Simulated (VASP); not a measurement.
# Cr3SnN in VASP: the effect of starting spin order

Cr3SnN:

```
Sn Cr N
1.0
     3.93689    0.00000    0.00000
     0.00000    3.93689    0.00000
     0.00000    0.00000    3.93689
Sn Cr N
1 3 1
Cartesian
  0.0000 0.0000 0.0000
  1.9684 1.9684 0.0000
  0.0000 1.9684 1.9684
  1.9684 0.0000 1.9684
  1.9684 1.9684 1.9684
```

The cell comes from a database or a generator and needn't be the stable form of this composition.

Alike in all runs:

* Program: VASP 6.6.1
* Task: single point
* Functional: LDA
* Potentials or basis: VASP PAW LDA potentials, release 64 (Sn_d, Cr_pv, N)
* Cutoff: 520 eV
* k mesh: 5 × 5 × 5
* Occupations: fermi-dirac, width 0.05 eV

| starting spin order | energy over the lowest run (meV/atom) | pressure (GPa) | final net moment (μB) | final largest site moment (μB) |
| --- | --- | --- | --- | --- |
| non-magnetic | ? | ? | ? | ? |
| ferromagnetic | 1.8 | -16.0 | 0.70 | 0.23 |
| antiferromagnetic | 0.0 | -15.4 | 0.27 | 0.65 |
| ferrimagnetic | 0.0 | -15.4 | 0.27 | 0.65 |
| random collinear | 0.0 | -15.4 | -0.27 | 0.65 |

What does the run with starting spin order non-magnetic give?

Energy over the lowest run 2.7 meV/atom; pressure -16.1 GPa; final net moment 0.00 μB; final largest site moment 0.00 μB.

Time and hardware: 5 timed runs behind this (LDA single point; inputs of 5 atoms) took 12 s to 1.8 min of wall time each (median 56 s), on one MPI rank of AMD EPYC 9R45 (Zen 5). Launch command: `mpirun -np 1 vasp_std > vasp.out`. The hosts were shared, so the times are rough.
